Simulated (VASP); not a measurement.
# YPO4 (I4_1/amd) in VASP: a series of runs

Runs on YPO4. Level: PBE0. Tasks: single point.

All numbers are computed with VASP 6.6.1; they aren't measurements. Logs are shortened: lines on timing, memory, paths and dates and some standing lists are left out, and cuts for length are marked.

## 1. The cell of the first run

The structure is tetragonal, space group I4_1/amd (No. 141). The conventional cell has a = 6.892 Å, b = 6.892 Å, c = 6.001 Å, α = 90.00°, β = 90.00°, γ = 90.00°. Within 3.1 Å of Y (site symmetry -4m2) lie 8 O at 2.31 to 2.37 Å and 2 P at 3.00 Å. P (site symmetry -4m2) has 4 O at 1.54 Å within 2.0 Å. O (site symmetry m) has 1 P at 1.54 Å within 2.0 Å.

## 2. Single point, PBE0

Contents of POSCAR:

```
YPO4
1.0
    0.0000000000      6.8918145300      6.0013782900
    6.8918145300      0.0000000000      6.0013782900
    6.8918145300      6.8918145300      0.0000000000
Y P O
8 8 32
Direct
    0.0000000000      0.0000000000      0.0000000000
    0.2500000000      0.2500000000      0.2500000000
    0.5000000000      0.5000000000      0.5000000000
    0.7500000000      0.7500000000      0.7500000000
    0.1250000000      0.6250000000      0.8750000000
    0.3750000000      0.8750000000      0.1250000000
    0.6250000000      0.1250000000      0.3750000000
    0.8750000000      0.3750000000      0.6250000000
    0.1250000000      0.6250000000      0.3750000000
    0.3750000000      0.8750000000      0.6250000000
    0.6250000000      0.1250000000      0.8750000000
    0.8750000000      0.3750000000      0.1250000000
    0.0000000000      0.0000000000      0.5000000000
    0.2500000000      0.2500000000      0.7500000000
    0.5000000000      0.5000000000      0.0000000000
    0.7500000000      0.7500000000      0.2500000000
    0.0830476690      0.2571274750      0.7428725250
    0.3330476690      0.5071274750      0.9928725250
    0.5830476690      0.7571274750      0.2428725250
    0.8330476690      0.0071274750      0.4928725250
    0.2080476690      0.8821274750      0.7919523310
    0.4580476690      0.1321274750      0.0419523310
    0.7080476690      0.3821274750      0.2919523310
    0.9580476690      0.6321274750      0.5419523310
    0.1321274750      0.4580476690      0.3678725250
    0.3821274750      0.7080476690      0.6178725250
    0.6321274750      0.9580476690      0.8678725250
    0.8821274750      0.2080476690      0.1178725250
    0.0071274750      0.8330476690      0.6669523310
    0.2571274750      0.0830476690      0.9169523310
    0.5071274750      0.3330476690      0.1669523310
    0.7571274750      0.5830476690      0.4169523310
    0.1669523310      0.9928725250      0.3330476690
    0.4169523310      0.2428725250      0.5830476690
    0.6669523310      0.4928725250      0.8330476690
    0.9169523310      0.7428725250      0.0830476690
    0.0419523310      0.3678725250      0.1321274750
    0.2919523310      0.6178725250      0.3821274750
    0.5419523310      0.8678725250      0.6321274750
    0.7919523310      0.1178725250      0.8821274750
    0.1178725250      0.7919523310      0.2080476690
    0.3678725250      0.0419523310      0.4580476690
    0.6178725250      0.2919523310      0.7080476690
    0.8678725250      0.5419523310      0.9580476690
    0.2428725250      0.4169523310      0.7571274750
    0.4928725250      0.6669523310      0.0071274750
    0.7428725250      0.9169523310      0.2571274750
    0.9928725250      0.1669523310      0.5071274750
```

Contents of INCAR.step1:

```
SYSTEM = YPO4
ALGO = Normal
EDIFF = 1E-5
ENCUT = 520
GGA = PE
ISIF = 2
ISMEAR = 0
LASPH = .True.
LREAL = Auto
LUSENCCL = .False.
LWAVE = .True.
NBANDS = 190
NELM = 80
PREC = Accurate
SIGMA = 0.01
```

Contents of INCAR.step2:

```
SYSTEM = YPO4
AEXX = 0.25
ALGO = Normal
EDIFF = 1E-7
ENCUT = 520
GGA = PE
ISIF = 2
ISMEAR = 0
ISTART = 1
LASPH = .True.
LCHARG = .True.
LELF = .True.
LHFCALC = .True.
LREAL = Auto
LUSENCCL = .False.
LVHAR = .True.
LWAVE = .False.
NBANDS = 190
NELM = 80
PREC = Accurate
PRECFOCK = Fast
SIGMA = 0.01
```

Contents of KPOINTS:

```
k-points
0
Gamma
  1 1 1
  0 0 0
```

Potentials or basis: VASP PAW PBE potentials, release 64 (Y_sv, P, O).

Run with:

```
$ cat potpaw_PBE.64/Y_sv/POTCAR potpaw_PBE.64/P/POTCAR potpaw_PBE.64/O/POTCAR > POTCAR
$ cp INCAR.step1 INCAR
$ mpirun -np 1 vasp_gam > vasp.out
$ cp INCAR.step2 INCAR
$ mpirun -np 1 vasp_gam > vasp.out
```

OUTCAR:

```text
SYSTEM = YPO4
   AEXX = 0.25
   EDIFF = 1E-7
   ENCUT = 520
   GGA = PE
   ISIF = 2
   ISMEAR = 0
   ISTART = 1
   LASPH = .True.
   LHFCALC = .True.
   LREAL = Auto
   NELM = 80
   PREC = Accurate
   PRECFOCK = Fast

 ion  position               nearest neighbor table
   1  0.000  0.000  0.000-  21 2.31  28 2.31  40 2.31  41 2.31  36 2.37  17 2.37  30 2.37  47 2.37
                            14 3.00  16 3.00   7 3.76   8 3.76   5 3.76   6 3.76
   2  0.250  0.250  0.250-  22 2.31  25 2.31  37 2.31  42 2.31  33 2.37  18 2.37  31 2.37  48 2.37
                            13 3.00  15 3.00   7 3.76   8 3.76   5 3.76   6 3.76
   3  0.500  0.500  0.500-  23 2.31  26 2.31  38 2.31  43 2.31  34 2.37  19 2.37  32 2.37  45 2.37
                            14 3.00  16 3.00   7 3.76   8 3.76   5 3.76   6 3.76
   4  0.750  0.750  0.750-  24 2.31  27 2.31  39 2.31  44 2.31  35 2.37  20 2.37  29 2.37  46 2.37
                            13 3.00  15 3.00   7 3.76   8 3.76   5 3.76   6 3.76
   5  0.125  0.625  0.875-  18 2.31  29 2.31  36 2.31  45 2.31  26 2.37  37 2.37  44 2.37  21 2.37
                            10 3.00  12 3.00   3 3.76   4 3.76   1 3.76   2 3.76
   6  0.375  0.875  0.125-  19 2.31  30 2.31  33 2.31  46 2.31  27 2.37  38 2.37  41 2.37  22 2.37
                             9 3.00  11 3.00   3 3.76   4 3.76   1 3.76   2 3.76
   7  0.625  0.125  0.375-  20 2.31  31 2.31  34 2.31  47 2.31  28 2.37  39 2.37  42 2.37  23 2.37
                            10 3.00  12 3.00   3 3.76   4 3.76   1 3.76   2 3.76
   8  0.875  0.375  0.625-  17 2.31  32 2.31  35 2.31  48 2.31  25 2.37  40 2.37  43 2.37  24 2.37
                             9 3.00  11 3.00   3 3.76   4 3.76   1 3.76   2 3.76
   9  0.125  0.625  0.375-  24 1.54  25 1.54  38 1.54  41 1.54   6 3.00   8 3.00
[... 46 lines left out ...]
 A1 = (   0.0000000000,  -6.8918145300,  -6.0013782900)
 A2 = (   0.0000000000,   6.8918145300,  -6.0013782900)
 A3 = (   6.8918145300,   0.0000000000,   6.0013782900)

Analysis of symmetry for initial positions (statically):
=====================================================================
 Subroutine PRICEL returns following result:

  LATTYP: Found a body centered tetragonal cell.
 ALAT       =     6.8918145300
 C/A-ratio  =     0.8707979972

  Lattice vectors:

 A1 = (   3.4459072650,   3.4459072650,  -3.0006891450)
 A2 = (  -3.4459072650,  -3.4459072650,  -3.0006891450)
 A3 = (  -3.4459072650,   3.4459072650,   3.0006891450)

   4 primitive cells build up your supercell.

 Routine SETGRP: Setting up the symmetry group for a
 body centered tetragonal supercell.

 Subroutine GETGRP returns: Found 16 space group operations
 (whereof  8 operations were pure point group operations)
 out of a pool of 16 trial point group operations.

The static configuration has the point symmetry D_2d.
 The point group associated with its full space group is D_4h.

Analysis of symmetry for dynamics (positions and initial velocities):
=====================================================================
 Subroutine PRICEL returns following result:

  LATTYP: Found a body centered tetragonal cell.
 ALAT       =     6.8918145300
 C/A-ratio  =     0.8707979972

  Lattice vectors:

 A1 = (   3.4459072650,   3.4459072650,  -3.0006891450)
 A2 = (  -3.4459072650,  -3.4459072650,  -3.0006891450)
 A3 = (  -3.4459072650,   3.4459072650,   3.0006891450)

   4 primitive cells build up your supercell.

 Routine SETGRP: Setting up the symmetry group for a
 body centered tetragonal supercell.

 Subroutine GETGRP returns: Found 16 space group operations
 (whereof  8 operations were pure point group operations)
 out of a pool of 16 trial point group operations.

The dynamic configuration has the point symmetry D_2d.
 The point group associated with its full space group is D_4h.

 Subroutine INISYM returns: Found 16 space group operations
 (whereof  8 operations are pure point group operations),
 and found     4 'primitive' translations

----------------------------------------------------------------------------------------

                                     Primitive cell

  volume of cell :     142.5241

  direct lattice vectors                    reciprocal lattice vectors
     3.445907265  3.445907265 -3.000689145     0.000000000  0.145099668 -0.166628390
    -3.445907265 -3.445907265 -3.000689145    -0.145099668  0.000000000 -0.166628390
    -3.445907265  3.445907265  3.000689145    -0.145099668  0.145099668  0.000000000

[... 44 lines left out ...]
     0.072549834 -0.072549834  0.083314195     0.000000000  1.000000000  0.000000000
     0.072549834  0.072549834 -0.083314195     0.000000000  0.000000000  1.000000000

  Length of vectors
     0.132167363  0.132167363  0.132167363

  Shift w.r.t. Gamma in fractional coordinates (k-lattice)
     0.000000000  0.000000000  0.000000000

 Subroutine IBZKPT returns following result:
 ===========================================

 Found      1 irreducible k-points:

 Following reciprocal coordinates:
            Coordinates               Weight
  0.000000  0.000000  0.000000      1.000000
   k-points           NKPTS =      1   k-points in BZ     NKDIM =      1   number of bands    NBANDS=    190
   number of dos      NEDOS =    301   number of ions     NIONS =     48
   total plane-waves  NPLWV = 352800
   dimension x,y,z NGX =    70 NGY =   70 NGZ =   72
   dimension x,y,z NGXF=   140 NGYF=  140 NGZF=  144
   ions per type =               8   8  32
   NGX,Y,Z   is equivalent  to a cutoff of  12.73, 12.73, 12.28 a.u.
   NGXF,Y,Z  is equivalent  to a cutoff of  25.47, 25.47, 24.56 a.u.
 SYSTEM =  YPO4
   PREC   = accura    normal or accurate (medium, high low for compatibility)
   ISTART =      1    job   : 0-new  1-cont  2-samecut
   ICHARG =      0    charge: 1-file 2-atom 10-const
   ISPIN  =      1    spin polarized calculation?
   LNONCOLLINEAR =      F non collinear calculations
   LSORBIT =      F    spin-orbit coupling
   LASPH  =      T    aspherical Exc in radial PAW
   ENCUT  =  520.0 eV  38.22 Ry    6.18 a.u.  16.99 16.99 18.12*2*pi/ulx,y,z
   NELM   =     80;   NELMIN=  2; NELMDL=  0     # of ELM steps
   EDIFF  = 0.1E-06   stopping-criterion for ELM
   LREAL  =      T    real-space projection
   EDIFFG = 0.1E-05   stopping-criterion for IOM
   NSW    =      0    number of steps for IOM
   IBRION =     -1    ionic relax: 0-MD 1-quasi-New 2-CG
   NFREE  =      0    steps in history (QN), initial steepest desc. (CG)
   ISIF   =      2    stress and relaxation
   ISYM   =      3    0-nonsym 1-usesym 2-fastsym
   POTIM  = 0.5000    time-step for ionic-motion
   TEBEG  =    0.0;   TEEND  =   0.0 temperature during run
   PSTRESS=    0.0 pullay stress
   NELECT =     320.0000    total number of electrons
   NUPDOWN=      -1.0000    fix difference up-down
   EMIN   =  10.00;   EMAX   =-10.00  energy-range for DOS
   EFERMI =   0.00;   METHOD = LEGACY
   ISMEAR =     0;   SIGMA  =   0.01  broadening in eV -4-tet -1-fermi 0-gaus
   EFERMI_NEDOS =   21; number of points for ismear=-14 and -15
   IALGO  =     38    algorithm
   IMIX   =      1    mixing-type and parameters
     AMIX     =   0.40;   BMIX     =  1.00
     AMIX_MAG =   1.60;   BMIX_MAG =  1.00
  volume/ion in A,a.u.               =      11.88        80.15
  Fermi-wavevector in a.u.,A,eV,Ry     =   1.350440  2.551962 24.812801  1.823689
  Thomas-Fermi vector in A             =   2.477945
   LORBIT       =      0    0 simple, 1 ext, 2 COOP (PROOUT), +10 PAW based schemes
   GGA     = PE    functional components
   LHFCALC =     T    Hartree Fock is set to
   PRECFOCK=fast      Normal, Fast or Accurate (Low or Medium for compatibility)
   ENCUT4O =  -1.0   cutoff for four orbital integrals eV
   NKREDX  =     1    reduce k-point grid by
   NKREDY  =     1    reduce k-point grid by
   NKREDZ  =     1    reduce k-point grid by
   AEXX    =    0.2500 exact exchange contribution
   HFSCREEN=    0.0000 screening length (either q_TF or 0.3 A-1)
   HFSCREENC=   0.0000 screening length for correlation (either q_TF or 0.3 A-1)
   ENCUTFOCK=  -1.0 apply spherical cutoff to Coloumb kernel
   IVDW    =     0    specifies the selected vdW correction
   LEPSILON=     F    determine dielectric tensor
   LRPA    =     F    only Hartree local field effects (RPA)
 non-spin polarized calculation
 Gauss-broadening in eV      SIGMA  =   0.01
  energy-cutoff  :      520.00
  volume of cell :      570.10
 maximum number of plane-waves:      7638
 NGX is ok and might be reduce to    70
  NGX = 36; NGY = 36; NGZ = 40

 number of electron     319.9999964 magnetization

 Free energy of the ion-electron system (eV)
  ---------------------------------------------------
  ext. energy  EPLUGINS =         0.00000000
  ---------------------------------------------------
  free energy    TOTEN  =      -520.93704260 eV

  energy without entropy =     -520.93704260  energy(sigma->0) =     -520.93704260

 E-fermi :   0.8061     XC(G=0):  -8.2130

 val. band max:        0.6395786545   @ k =   0.0000   0.0000   0.0000
 cond. band min:       9.5570835332   @ k =   0.0000   0.0000   0.0000
 fundamental gap:      8.9175048787
 Fermi energy:         0.8061070935

 k-point     1 :       0.0000    0.0000    0.0000
  band No.  band energies     occupation
      1     -41.3850      2.00000
      2     -41.3648      2.00000
      3     -41.3648      2.00000
      4     -41.3647      2.00000
      5     -41.3647      2.00000
      6     -41.3647      2.00000
[... 164 lines left out ...]
    171      10.6795      0.00000
    172      10.6795      0.00000
 [bands above 172 left out]

------------------------ aborting loop because EDIFF is reached ----------------------------------------

  FORCE on cell =-STRESS in cart. coord.  units (eV):
  Direction    XX          YY          ZZ          XY          YZ          ZX
  --------------------------------------------------------------------------------------
  -------------------------------------------------------------------------------------
  Total       -2.1603333     -2.1603333     -0.6819761      0.0000000     -0.0000000     -0.0000000
  in kB       -6.0713207     -6.0713207     -1.9166003      0.0000000     -0.0000000     -0.0000000
  external PRESSURE =      -4.6864139 kB  Pullay stress =       0.0000000 kB

 VOLUME and BASIS-vectors are now :
 -----------------------------------------------------------------------------
  energy-cutoff  :      520.00
  volume of cell :      570.10
      direct lattice vectors                 reciprocal lattice vectors
     0.000000000  6.891814530  6.001378290    -0.072549834  0.072549834  0.083314195
     6.891814530  0.000000000  6.001378290     0.072549834 -0.072549834  0.083314195
     6.891814530  6.891814530  0.000000000     0.072549834  0.072549834 -0.083314195

 POSITION                                       TOTAL-FORCE (eV/Angst)
 -----------------------------------------------------------------------------------
      0.00000      0.00000      0.00000         0.000000     -0.000000      0.000000
      3.44591      3.44591      3.00069         0.000000      0.000000      0.000000
      6.89181      6.89181      6.00138         0.000000      0.000000     -0.000000
     10.33772     10.33772      9.00207        -0.000000     -0.000000     -0.000000
     10.33772      6.89181      4.50103        -0.000000     -0.000000      0.000000
      6.89181      3.44591      7.50172        -0.000000     -0.000000     -0.000000
[... 40 lines left out ...]
      8.09154      6.89181      9.96124        -0.041643      0.000000     -0.065067
      4.64563     10.33772      6.96055        -0.041643      0.000000     -0.065067
 -----------------------------------------------------------------------------------
    total drift:                                0.000273     -0.000273      0.000000

  FREE ENERGIE OF THE ION-ELECTRON SYSTEM (eV)
  ---------------------------------------------------
  free  energy   TOTEN  =      -520.9370426035 eV

  energy  without entropy=     -520.9370426035  energy(sigma->0) =     -520.93704260
```

It took 7 min on 1 × NVIDIA H100 80GB with 1 thread of AMD EPYC 7R13 (Zen 3), shared host; peak memory 1.6 GiB.

What came out:

| Quantity | Value |
| --- | --- |
| Free energy | -520.9370 eV |
| Pressure | -0.5 GPa |
| Largest force | 0.077 eV/Å |
| Band gap on the k mesh | 8.92 eV |

Forces in eV/Å, atoms in the order of the input:
```
Y    0.000  0.000  0.000
Y    0.000  0.000  0.000
Y    0.000  0.000  0.000
Y    0.000  0.000  0.000
Y    0.000  0.000  0.000
Y    0.000  0.000  0.000
Y    0.000  0.000  0.000
Y    0.000  0.000  0.000
P    0.000  0.000  0.000
P    0.000  0.000  0.000
P    0.000  0.000  0.000
P    0.000  0.000  0.000
P    0.000  0.000  0.000
P    0.000  0.000  0.000
P    0.000  0.000  0.000
P    0.000  0.000  0.000
O    0.000  0.042  0.065
O    0.000  0.042  0.065
O    0.000  0.042  0.065
O    0.000  0.042  0.065
O   -0.042  0.000  0.065
O   -0.042  0.000  0.065
O   -0.042  0.000  0.065
O   -0.042  0.000  0.065
O    0.042  0.000  0.065
O    0.042  0.000  0.065
O    0.042  0.000  0.065
O    0.042  0.000  0.065
O    0.000 -0.042  0.065
O    0.000 -0.042  0.065
O    0.000 -0.042  0.065
O    0.000 -0.042  0.065
O    0.042  0.000 -0.065
O    0.042  0.000 -0.065
O    0.042  0.000 -0.065
O    0.042  0.000 -0.065
O    0.000 -0.042 -0.065
O    0.000 -0.042 -0.065
O    0.000 -0.042 -0.065
O    0.000 -0.042 -0.065
O    0.000  0.042 -0.065
O    0.000  0.042 -0.065
O    0.000  0.042 -0.065
O    0.000  0.042 -0.065
O   -0.042  0.000 -0.065
O   -0.042  0.000 -0.065
O   -0.042  0.000 -0.065
O   -0.042  0.000 -0.065
```

Levels at points of the mesh, in eV from the valence-band top:
```tsv
k point	band 156	band 157	band 158	band 159	band 160	band 161	band 162	band 163	band 164	band 165
(0.00, 0.00, 0.00)	-0.47	-0.47	-0.47	-0.47	0.00	8.92	8.92	8.92	8.92	8.93
```

Caveat: the k points lie up to 0.83 Å⁻¹ apart; the PAW data sets were made with another functional, which shifts forces and pressure a little. A k mesh can miss the band edges.

(Part 1 of 2 ends here.)
